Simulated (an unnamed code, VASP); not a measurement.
# Cross-check of K2RbCoF6 between VASP and the unnamed code, part 2 of 2

Wanted: the spread between two codes on one cell, functional and k mesh. The cell is taken from a series of runs on this material, whose earlier steps may have relaxed, scaled, displaced or heated it; both programs get it as it stands.

VASP 6.6.1 and the unnamed code.

So far: Starting point; VASP: single point, HSE06.

## (3) the unnamed code: single point, HSE06

Level of this step: the unnamed code beside VASP: Kohn-Sham DFT, plane waves, HSE06 (unnamed code).

The unnamed code runs on its PAW soft_1 files.

The same cell, functional and mesh now go to the unnamed code, which takes its cutoff from its data sets.

input.yaml reads:

```yaml
crystal:
  lattice:
    - [0.0, 4.4773684629, 4.4773684629]
    - [4.4773684629, 0.0, 4.4773684629]
    - [4.4773684629, 4.4773684629, 0.0]
  atoms:
    - { symbol: K, position: [0.75, 0.75, 0.75] }
    - { symbol: K, position: [0.25, 0.25, 0.25] }
    - { symbol: Rb, position: [0.5, 0.5, 0.5] }
    - { symbol: Co, position: [0.0, 0.0, 0.0] }
    - { symbol: F, position: [0.791258, 0.208742, 0.208742] }
    - { symbol: F, position: [0.208742, 0.208742, 0.791258] }
    - { symbol: F, position: [0.208742, 0.791258, 0.791258] }
    - { symbol: F, position: [0.208742, 0.791258, 0.208742] }
    - { symbol: F, position: [0.791258, 0.208742, 0.791258] }
    - { symbol: F, position: [0.791258, 0.791258, 0.208742] }
kpoints:
  mp_grid: { grid: [4, 4, 4] }
  band_path:
    path:
      - [0.0, 0.0, 0.0]
      - [0.5, 0.0, 0.5]
      - [0.625, 0.25, 0.625]
      - [0.375, 0.375, 0.75]
      - [0.5, 0.5, 0.5]
      - [0.5, 0.25, 0.75]
    npoints: 1
hamiltonian:
  xc: hse06
  pseudopotentials: { kind: paw, paw: { folder: soft_1 } }
scf:
  occupations: { method: fixed }
  n_extra_bands: 7
output:
  eigenvalues: true
```

On the command line:

```console
dft run input.yaml --threads 2 --pin off --max-ram 92160MiB --backend cuda --events-out ev --progress --plain --runs-dir out --devices 1 --max-vram 13GiB
```

Numbers of over 12 decimals in the logs are rounded to 6 here.

The program printed:

```text
scf.n_extra_bands = 7 over 43 filled bands (N_el = 86.0): the run solves 50 bands
GPUs: using 1 of 1 available (devices: 1).
Engine: dft, x86_64-unknown-linux-gnu
Pseudopotentials: kind: paw
Pseudopotential: K, paw, valence charge 9, recommended cutoff 420 eV (normal), soft_1/K.paw
Pseudopotential: Rb, paw, valence charge 9, recommended cutoff 420 eV (normal), soft_1/Rb.paw
Pseudopotential: Co, paw, valence charge 17, recommended cutoff 420 eV (normal), soft_1/Co.paw
Pseudopotential: F, paw, valence charge 7, recommended cutoff 420 eV (normal), soft_1/F.paw
Functional definition: HSE06
  parameter a = 0.25
  parameter omega = 0.11/bohr
  exchange = pbe_x - a*pbe_x_sr(omega) + a*exact_x_sr(omega)
  correlation = pbe_c
davidson cushion auto → on  (no smearing: the cushion is to keep the highest requested band from converging to the state above it; pin scf.eigensolver.cushion to override)
device memory: the entry about to start is reckoned to put 2.5 GiB on a device that reports 67.4 GiB free (of which the cap on the GPU budget leaves the run 13.0 GiB)
GPU FFT provider: cuFFT
GPU libraries: cuBLAS 13.8.2, cuFFT 12.4.0, cuSOLVER 12.3.4
Crystal: 10 atoms, lattice volume = 179.514 Å³
Basis set: ecut = 420 eV, 3479 PW (Γ)
Bands: 50, of which v1, the nominal top of the filled ones, is band 43 counted from 1 (42 counted from 0)
Symmetry: 48 space group operations
Space group: Fm-3m (ITA 225), of the structure as read, at distance tolerance 5.6e-5 Å
k-points: 8 of 64
Non-local potential: K, projectors of the file, l = 0: 3, l = 1: 2, l = 2: 2
Non-local potential: Rb, projectors of the file, l = 0: 3, l = 1: 2, l = 2: 2
Non-local potential: Co, projectors of the file, l = 0: 3, l = 1: 2, l = 2: 3, l = 3: 1
Non-local potential: F, projectors of the file, l = 0: 2, l = 1: 2, l = 2: 1
PAW form: soft (Blöchl's): semilocal exchange-correlation on the pseudo side does not see the compensation charge
PAW frozen core: K, regenerated for the run's functional, and the local potential with it (the file was generated under x = pbe(κ = 0.804, μ = 0.219515), c = pbe(β = 0.066725))
PAW frozen core: Rb, regenerated for the run's functional, and the local potential with it (the file was generated under x = pbe(κ = 0.804, μ = 0.219515), c = pbe(β = 0.066725))
PAW frozen core: Co, regenerated for the run's functional, and the local potential with it (the file was generated under x = pbe(κ = 0.804, μ = 0.219515), c = pbe(β = 0.066725))
PAW frozen core: F, regenerated for the run's functional, and the local potential with it (the file was generated under x = pbe(κ = 0.804, μ = 0.219515), c = pbe(β = 0.066725))
PAW one-centre angular grid: K, 110 points (default); XC on 64 Gauss nodes
PAW one-centre angular grid: Rb, 110 points (default); XC on 64 Gauss nodes
PAW one-centre angular grid: Co, 590 points (default); XC on 64 Gauss nodes
PAW one-centre angular grid: F, 110 points (default); XC on 64 Gauss nodes
Initial density: superposition of atomic densities (chi_scale 0.1, normalization cell, long waves kept (reshape's long-wave potential 0.03 eV rms))
Initial wavefunctions: pseudopotential atomic-orbital guess
GPU buffer pool allocated for 91125 grid points (all kernels)
GPU transforms: local potential and band sums: pruned to the plane-wave sphere, on 45×45×45
Functional: x = pbe(κ = 0.804, μ = 0.219515), c = pbe(β = 0.066725), warm-up for x = pbe(κ = 0.804, μ = 0.219515) + 0.25 (exact − pbe) at short range (hse, ω = 0.207870 Å⁻¹), c = pbe(β = 0.066725); HSE06 as pw.x's `hse` composes it (authors' and Libxc's form: `xc: wpbeh`)
SCF iter   1: F=—  HF=-16349.131774 eV  |F-HF|=—  |Δ(HF+E_count)|=         —  Δρ=3.13e-1  dr2=1.38e2  ethr=1.00e-1  ⟨swp⟩=7.5  Hψ=1299  notcnv=0
preconditioner: auto → none  [insulator: Δε(μ)=0.029 eV  Ē_g=12.576 eV  n_scr=50 (ndim 8)  ℏωp=23.5 eV  f_vac=0.031]
SCF iter   2: F=—  HF=-16451.884759 eV  |F-HF|=—  |Δ(HF+E_count)|=    1.03e2  Δρ=6.35e-1  dr2=7.14e2  ethr=1.00e-1  ⟨swp⟩=6.0  Hψ=1284  notcnv=0  defer=6  recentre
iter 3 solved again at ethr=8.52e-3 eV; its pass at ethr=1.00e-1 eV (dr2=7.32e0 eV) is discarded
SCF iter   3: F=—  HF=-16327.941430 eV  |F-HF|=—  |Δ(HF+E_count)|=    1.24e2  Δρ=6.88e-2  dr2=7.53e0  ethr=8.52e-3  ⟨swp⟩=2.8  Hψ=2134  notcnv=0
SCF iter   4: F=—  HF=-16326.857449 eV  |F-HF|=—  |Δ(HF+E_count)|=    1.08e0  Δρ=3.11e-2  dr2=7.95e-1  ethr=8.52e-3  ⟨swp⟩=3.0  Hψ=904  notcnv=0
SCF iter   5: F=—  HF=-16326.867429 eV  |F-HF|=—  |Δ(HF+E_count)|=   9.98e-3  Δρ=9.55e-3  dr2=9.14e-2  ethr=9.25e-4  ⟨swp⟩=3.1  Hψ=1191  notcnv=0
SCF iter   6: F=—  HF=-16326.838831 eV  |F-HF|=—  |Δ(HF+E_count)|=   2.86e-2  Δρ=5.26e-3  dr2=5.44e-2  ethr=1.06e-4  ⟨swp⟩=4.4  Hψ=1236  notcnv=0
SCF iter   7: F=—  HF=-16326.829543 eV  |F-HF|=—  |Δ(HF+E_count)|=   9.29e-3  Δρ=1.93e-3  dr2=7.93e-3  ethr=6.33e-5  ⟨swp⟩=3.1  Hψ=910  notcnv=0
SCF iter   8: F=—  HF=-16326.827064 eV  |F-HF|=—  |Δ(HF+E_count)|=   2.48e-3  Δρ=4.23e-4  dr2=3.15e-4  ethr=9.22e-6  ⟨swp⟩=4.1  Hψ=1082  notcnv=0
SCF iter   9: F=-16326.826988 eV  HF=-16326.826998 eV  |F-HF|=1.02e-5  |Δ(HF+E_count)|=   6.63e-5  Δρ=1.01e-4  dr2=1.48e-5  ethr=3.67e-7  ⟨swp⟩=5.1  Hψ=1155  notcnv=0  defer=2
SCF 1 stopped early in 9 iterations: F = -16326.826988 eV  dr2 = 1.48e-5
  greatest PAW one-centre occupation: 1.000 electrons in one spin orbital (limit 2), on the Co atom at site 3 (counted from 0), in its partial waves of l = 0
device memory: the entry about to start is reckoned to put 3.1 GiB on a device that reports 65.3 GiB free (of which the cap on the GPU budget leaves the run 13.0 GiB)
GPU FFT provider: cuFFT
GPU libraries: cuBLAS 13.8.2, cuFFT 12.4.0, cuSOLVER 12.3.4
Initial density: handed on by an earlier stage of this run
Initial wavefunctions: those handed on with the density
GPU buffer pool allocated for 91125 grid points (all kernels)
GPU transforms: local potential and band sums: pruned to the plane-wave sphere, on 45×45×45
Functional: x = pbe(κ = 0.804, μ = 0.219515) + 0.25 (exact − pbe) at short range (hse, ω = 0.207870 Å⁻¹), c = pbe(β = 0.066725); HSE06 as pw.x's `hse` composes it (authors' and Libxc's form: `xc: wpbeh`)
Exchange kernel: α = 0.2500, screened, ω = 0.2079 Å⁻¹, Wigner–Seitz truncation, v(0) = 1046.8017 eV·Å³, q-mesh 4×4×4, nearest image of the exchange supercell L = 25.33 Å, pair-density grid 25×25×25, without the augmentation charges, whose exchange is taken in its separable form by FFT convolution over the k-point mesh (sized by the pseudopotential files, 36×36×36 at the most), smooth part of the exact exchange by density-matrix convolution in up to 5.21 GiB of GPU memory as planned if the GPU has room (build and FFT work areas not counted)
Frozen-core exchange: fock
[...]
preconditioner: auto → none  [insulator: Δε(μ)=5.185 eV  Ē_g=16.906 eV  n_scr=50 (ndim 8)  ℏωp=23.8 eV  f_vac=0.184]
[...]
SCF iter   4: F=—  HF=-16328.970938 eV  |F-HF|=—  |Δ(HF+E_count)|=   4.65e-3  Δρ=1.43e-3  dr2=3.48e-3  ethr=1.73e-7  ⟨swp⟩=5.0  Hψ=1598  notcnv=0
SCF iter   5: F=—  HF=-16328.973437 eV  |F-HF|=—  |Δ(HF+E_count)|=   2.50e-3  Δρ=1.20e-3  dr2=1.84e-3  ethr=1.73e-7  ⟨swp⟩=5.2  Hψ=1436  notcnv=0
SCF iter   6: F=—  HF=-16328.973046 eV  |F-HF|=—  |Δ(HF+E_count)|=   3.91e-4  Δρ=2.10e-4  dr2=1.46e-4  ethr=1.73e-7  ⟨swp⟩=4.0  Hψ=1425  notcnv=0
SCF iter   7: F=-16328.972986 eV  HF=-16328.973020 eV  |F-HF|=3.40e-5  |Δ(HF+E_count)|=   2.56e-5  Δρ=1.30e-4  dr2=6.31e-5  ethr=1.15e-7  ⟨swp⟩=3.0  Hψ=898  notcnv=0
SCF 2 stopped early in 7 iterations: F = -16328.972986 eV  dr2 = 6.31e-5
hybrid outer 1: dexx = +8.050e-2 eV, tail = 3.51e-4 eV
GPU FFT provider: cuFFT
GPU libraries: cuBLAS 13.8.2, cuFFT 12.4.0, cuSOLVER 12.3.4
GPU buffer pool allocated for 91125 grid points (all kernels)
GPU transforms: local potential and band sums: pruned to the plane-wave sphere, on 45×45×45
Exchange kernel: α = 0.2500, screened, ω = 0.2079 Å⁻¹, Wigner–Seitz truncation, v(0) = 1046.8017 eV·Å³, q-mesh 4×4×4, nearest image of the exchange supercell L = 25.33 Å, pair-density grid 25×25×25, without the augmentation charges, whose exchange is taken in its separable form by FFT convolution over the k-point mesh (sized by the pseudopotential files, 36×36×36 at the most), smooth part of the exact exchange by density-matrix convolution in up to 5.21 GiB of GPU memory as planned if the GPU has room (build and FFT work areas not counted)
Frozen-core exchange: fock
SCF iter   1: F=—  HF=-16328.972464 eV  |F-HF|=—  |Δ(HF+E_count)|=         —  Δρ=2.26e-4  dr2=6.73e-5  ethr=2.04e-6  ⟨swp⟩=3.1  Hψ=950  notcnv=0
preconditioner: auto → none  [insulator: Δε(μ)=5.398 eV  Ē_g=16.747 eV  n_scr=50 (ndim 8)  ℏωp=23.8 eV  f_vac=0.203]
SCF iter   2: F=—  HF=-16328.972452 eV  |F-HF|=—  |Δ(HF+E_count)|=   1.16e-5  Δρ=1.00e-4  dr2=1.70e-5  ethr=7.32e-8  ⟨swp⟩=4.0  Hψ=1014  notcnv=0
iter 3 solved again at ethr=5.56e-10 eV; its pass at ethr=1.47e-8 eV (dr2=4.78e-7 eV) is discarded
SCF iter   3: F=—  HF=-16328.972450 eV  |F-HF|=—  |Δ(HF+E_count)|=   2.39e-6  Δρ=1.63e-5  dr2=9.57e-7  ethr=5.56e-10  ⟨swp⟩=4.4  Hψ=2006  notcnv=0
SCF iter   4: F=—  HF=-16328.972453 eV  |F-HF|=—  |Δ(HF+E_count)|=   3.31e-6  Δρ=2.62e-5  dr2=9.63e-7  ethr=5.15e-10  ⟨swp⟩=5.9  Hψ=1246  notcnv=0  defer=4
SCF iter   5: F=-16328.972453 eV  HF=-16328.972453 eV  |F-HF|=4.24e-9  |Δ(HF+E_count)|=   1.89e-7  Δρ=2.10e-6  dr2=1.08e-8  ethr=5.15e-10  ⟨swp⟩=4.0  Hψ=1025  notcnv=0
SCF 3 converged in 5 iterations: F = -16328.972453 eV  dr2 = 1.08e-8
hybrid outer 2: dexx = +3.808e-6 eV, tail = 1.89e-7 eV, Δε = 9.74e-3 eV (about 3.01e-4 eV left of the loop's levels)
device memory: the entry about to start is reckoned to put 1.3 GiB on a device that reports 56.2 GiB free (of which the cap on the GPU budget leaves the run 13.0 GiB)
NSCF: frozen V_eff on 6 k-points
hybrid SCF converged: 2 outer / 12 inner (+9 warm-up), last move |dexx| = 3.81e-6 eV, tail = 1.89e-7 eV
Stability not checked: this state was not tested for a lower state beside it, because the functional holds exact exchange (a hybrid, or Hartree-Fock), whose exchange loop this test does not read (fock_operator; see scf.lower_state_search)
Free energy (F): -16328.972453 eV
Frozen-core exchange: fock
Harris-Foulkes:  -16328.972453 eV  (|F-HF|=4.24e-9)
Internal energy: -16328.972453 eV  (E = F + TS)
E sigma→0 (E₀):  -16328.972453 eV
Fermi energy:    0.917841 eV
--- Per-component energies (eV) ---
  E_band       = -1196.488848
  E_kinetic    = 2173.670991
  E_local      = -11184.627697  (includes V_loc(G=0)·N_el)
  E_nonlocal   = 1156.394834
  E_hartree    = 4559.991933
  E_xc         = -761.059992
  E_vxc        = -931.512127  (∫ρ·V_xc dr)
  E_exx        = -312.737875  (= α·E_x^exact, valence–valence)
  E_paw        = -6861.832174  (= ΣΔE_a)
  E_vpaw       = -904.926122  (= ΣTr[D̂ρ^β])
  E_aug_tail   = 0.004084  (compensation charges beyond the density's cutoff)
  E_ewald      = -5097.733704
  E_core_change = -1.042855  (= ΣΔE_core)
  E_smearing   = -0.000000  (= −TS)
  E_closure    = 0.000000  (closes the sum)
  Σ components = -16328.972453   (vs F -16328.972453, Δ=0.00e0)
--- Band table (eV; the first three rows and the last of 8) ---
  k-point 0: bands = [... 39 lower, -0.3203, 0.8102, 0.8102, 0.8102, 6.3819, 6.3819, 7.9237, 11.0635, ... 3 higher]
  k-point 1: bands = [... 39 lower, -0.3519, 0.8302, 0.8432, 0.8432, 6.4582, 6.4582, 8.5065, 11.2108, ... 3 higher]
  k-point 2: bands = [... 39 lower, -0.3873, 0.8492, 0.8737, 0.8737, 6.5334, 6.5334, 9.7540, 9.9830, ... 3 higher]
  k-point 7: bands = [... 39 lower, -0.3991, 0.8525, 0.8525, 0.9178, 6.3346, 6.4867, 10.3611, 10.3611, ... 3 higher]
```

Wall time 32 s (1 × NVIDIA H100 80GB HBM3 (shared by up to 6 runs) with 2 threads of AMD EPYC 7R13 (Zen 3), shared host); peak memory 1.4 GiB.

Reading the cycles: dr2 is the Hartree energy of the density residual (eV), the measure of convergence; HF is the Harris–Foulkes estimate of the energy, which meets the free energy F at convergence.

## (4) Comparison

Known differences besides the potentials themselves: exact exchange at q = 0 is treated differently, which shows on coarse meshes; VASP keeps PBE cores, the unnamed code makes them for the functional; fixed occupations in the unnamed code, narrow Gaussian smearing in VASP; the data sets hold 86 valence electrons in the unnamed code (on its PAW soft_1 files) and 78 in VASP; the cutoff is 420 eV in the unnamed code and 520 eV in VASP; VASP takes a coarser grid for exact exchange (PRECFOCK = Fast). Total energies have different zeros and are not compared.

The two programs side by side:

```
              quantity  unnamed  VASP  difference
gap on the k mesh (eV)   5.397  5.326      +0.071
```

A gap on the mesh is an upper bound, since the band edges may lie between its points.

## (5) What came out

```yaml
difference_in_gap_on_the_k_mesh_single_point_hse06: 0.071 eV
```

The difference in gap on the k mesh is 0.071 eV (single point, HSE06), within the 0.08 eV picked in this series as the mark of a large difference. The data sets hold unlike numbers of valence electrons (86 in the unnamed code and 78 in VASP), so part of the differences may come from the potentials. Such differences can come from data sets, numerical settings and the points named under the comparisons, not from the functional's error against experiment.

[Lines on the potential files, build, host, timing and source positions are cut from VASP's logs without a mark.]

[Logs are printed without paths, hosts, clocks, repeated set-up lines and the standing remarks that a program may print on its own settings, such as how far it seeks lower states.]

[Hosts, paths, dates, database ids (printed as entryN), source tags and the programs' standing remarks are cut or masked in the printed files.]

[VASP runs that did not converge can be left out without a line of their own.]
